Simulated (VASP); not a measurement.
# SnTe: convergence, elastic tensor

SnTe, Fm-3m (no. 225), 2 atoms in the cell. LDA, elastic tensor by finite differences; PAW potentials Te, Sn_d (LDA set). VASP 6.6.1.

Wanted: bulk modulus within 1.5 %; shear modulus within 3 %; lowest eigenvalue of the elastic tensor within 5 %.

Geometry: relaxed with this functional.

POSCAR:
```
SnTe
1.0
    0.0000000000      3.1199280351      3.1199280351
    3.1199280351      0.0000000000      3.1199280351
    3.1199280351      3.1199280351      0.0000000000
Te Sn
1 1
Direct
    0.5000000000      0.5000000000      0.5000000000
    0.0000000000      0.0000000000      0.0000000000
```

The series start from Plane-wave cutoff (eV): 360; k mesh: 6x6x6; SCF threshold (eV): 1e-7; Precision mode: Accurate. Each series keeps the choices made before it, and each single choice may use up half of a tolerance.

On the elastic constants: by a convention, VASP's IBRION = 6 tables leave the cell's pressure out of the nine constants of the upper-left block (C11, C12, …, C33), while the moduli follow from the slopes of stress against strain, which include it. A cell that was relaxed at other settings is under some stress, which a low cutoff or a coarse mesh can make large. So each run's own pressure, from the first "in kB" line of its OUTCAR, was added to those nine before the moduli below were worked out. For the runs in the tables it lies between −0.92 and 0.23 GPa (negative under tension).

## Plane-wave cutoff (eV)

| Plane-wave cutoff (eV) | Bulk modulus (GPa) | Shear modulus (GPa) | Lowest eigenvalue of the elastic tensor (GPa) |
|---|---|---|---|
| 240 | 59.2 | 30.95 | 17.53 |
| 290 | 50.87 | 25.1 | 12.38 |
| 360 | 53.07 | 26.65 | 13.72 |
| 430 | 52.53 | 26.07 | 13.23 |
| 530 (reference) | 52.34 | 25.97 | 13.13 |

Chosen: 430, the loosest value from which every tighter one stays within half of the tolerance.

## k mesh

| k mesh | Bulk modulus (GPa) | Shear modulus (GPa) | Lowest eigenvalue of the elastic tensor (GPa) | Time (s) |
|---|---|---|---|---|
| 4x4x4 | 51.08 | 16.77 | 6.5 | 131 |
| 6x6x6 | 52.53 | 26.07 | 13.23 | 187 |
| 8x8x8 | 51.48 | 30.5 | 16.6 | 378 |
| 10x10x10 (reference) | 50.97 | 32.32 | 17.87 | 675 |

Chosen: 10x10x10; the next looser run is off by more than half of the tolerance, so convergence isn't shown beyond this value.

## SCF threshold (eV)

| SCF threshold (eV) | Bulk modulus (GPa) | Shear modulus (GPa) | Lowest eigenvalue of the elastic tensor (GPa) | Time (s) |
|---|---|---|---|---|
| 0.001 | 66.06 | 32.36 | 18.56 | 356 |
| 0.0001 | 51.16 | 32.28 | 17.72 | 400 |
| 1e-5 | 52.25 | 31.4 | 16.86 | 530 |
| 1e-7 (reference) | 50.97 | 32.32 | 17.87 | 675 |

Chosen: 1e-7; the next looser run is off by more than half of the tolerance, so convergence isn't shown beyond this value.

## Precision mode

| Precision mode | Bulk modulus (GPa) | Shear modulus (GPa) | Lowest eigenvalue of the elastic tensor (GPa) | Time (s) |
|---|---|---|---|---|
| Accurate | 50.97 | 32.32 | 17.87 | 675 |
| Normal | 50.88 | 32.27 | 17.82 | 279 |
| Single | 51.11 | 32.41 | 17.92 | 602 |

Chosen: Normal, the fastest of those that stay within half of the tolerance.

## All choices together

| Input | Bulk modulus (GPa) | Shear modulus (GPa) | Lowest eigenvalue of the elastic tensor (GPa) | Time (s) |
|---|---|---|---|---|
| program defaults, k mesh 4x4x4 (naive) | – | – | -2.95 | 18 |
| chosen settings | 50.88 | 32.27 | 17.82 | 279 |
| reference settings throughout | 50.79 | 32.22 | 17.76 | 989 |

The chosen settings stay within the tolerance of the reference run, but the reference itself isn't shown to be converged in: k mesh, SCF threshold (eV).

## The input

INCAR:
```
SYSTEM = SnTe
PREC = Normal ; ENCUT = 430
EDIFF = 1E-7 ; ISMEAR = 0
SIGMA = 0.02 ; LREAL = .False.
LASPH = .True. ; ALGO = Normal
NELM = 120 ; LWAVE = .False.
LCHARG = .False. ; GGA = CA
IBRION = 6 ; NFREE = 2
POTIM = 0.015 ; NSW = 1
ISIF = 3 ; KPAR = 2
```

KPOINTS:
```
Automatic mesh
0
Gamma
  10 10 10
  0 0 0
```

Commands:
```
cat potpaw_LDA.64/Te/POTCAR potpaw_LDA.64/Sn_d/POTCAR > POTCAR
mpirun -np 2 vasp_std > vasp.out
```

Limits: the cell was relaxed beforehand at a higher cutoff and on a dense mesh; whether these settings would do for relaxing it wasn't tried.

The chosen input took VASP 6.6.1 279 s on 2 cores (Intel Xeon Platinum 8259CL @ 2.50GHz (Skylake/Cascade Lake)), a shared host.

## An input that fails: stress derivatives not asked (ISIF 2)

It runs to its end, but its output holds no elastic tensor.

Changes against the starting input:
```
- ISIF = 3
+ ISIF = 2
```
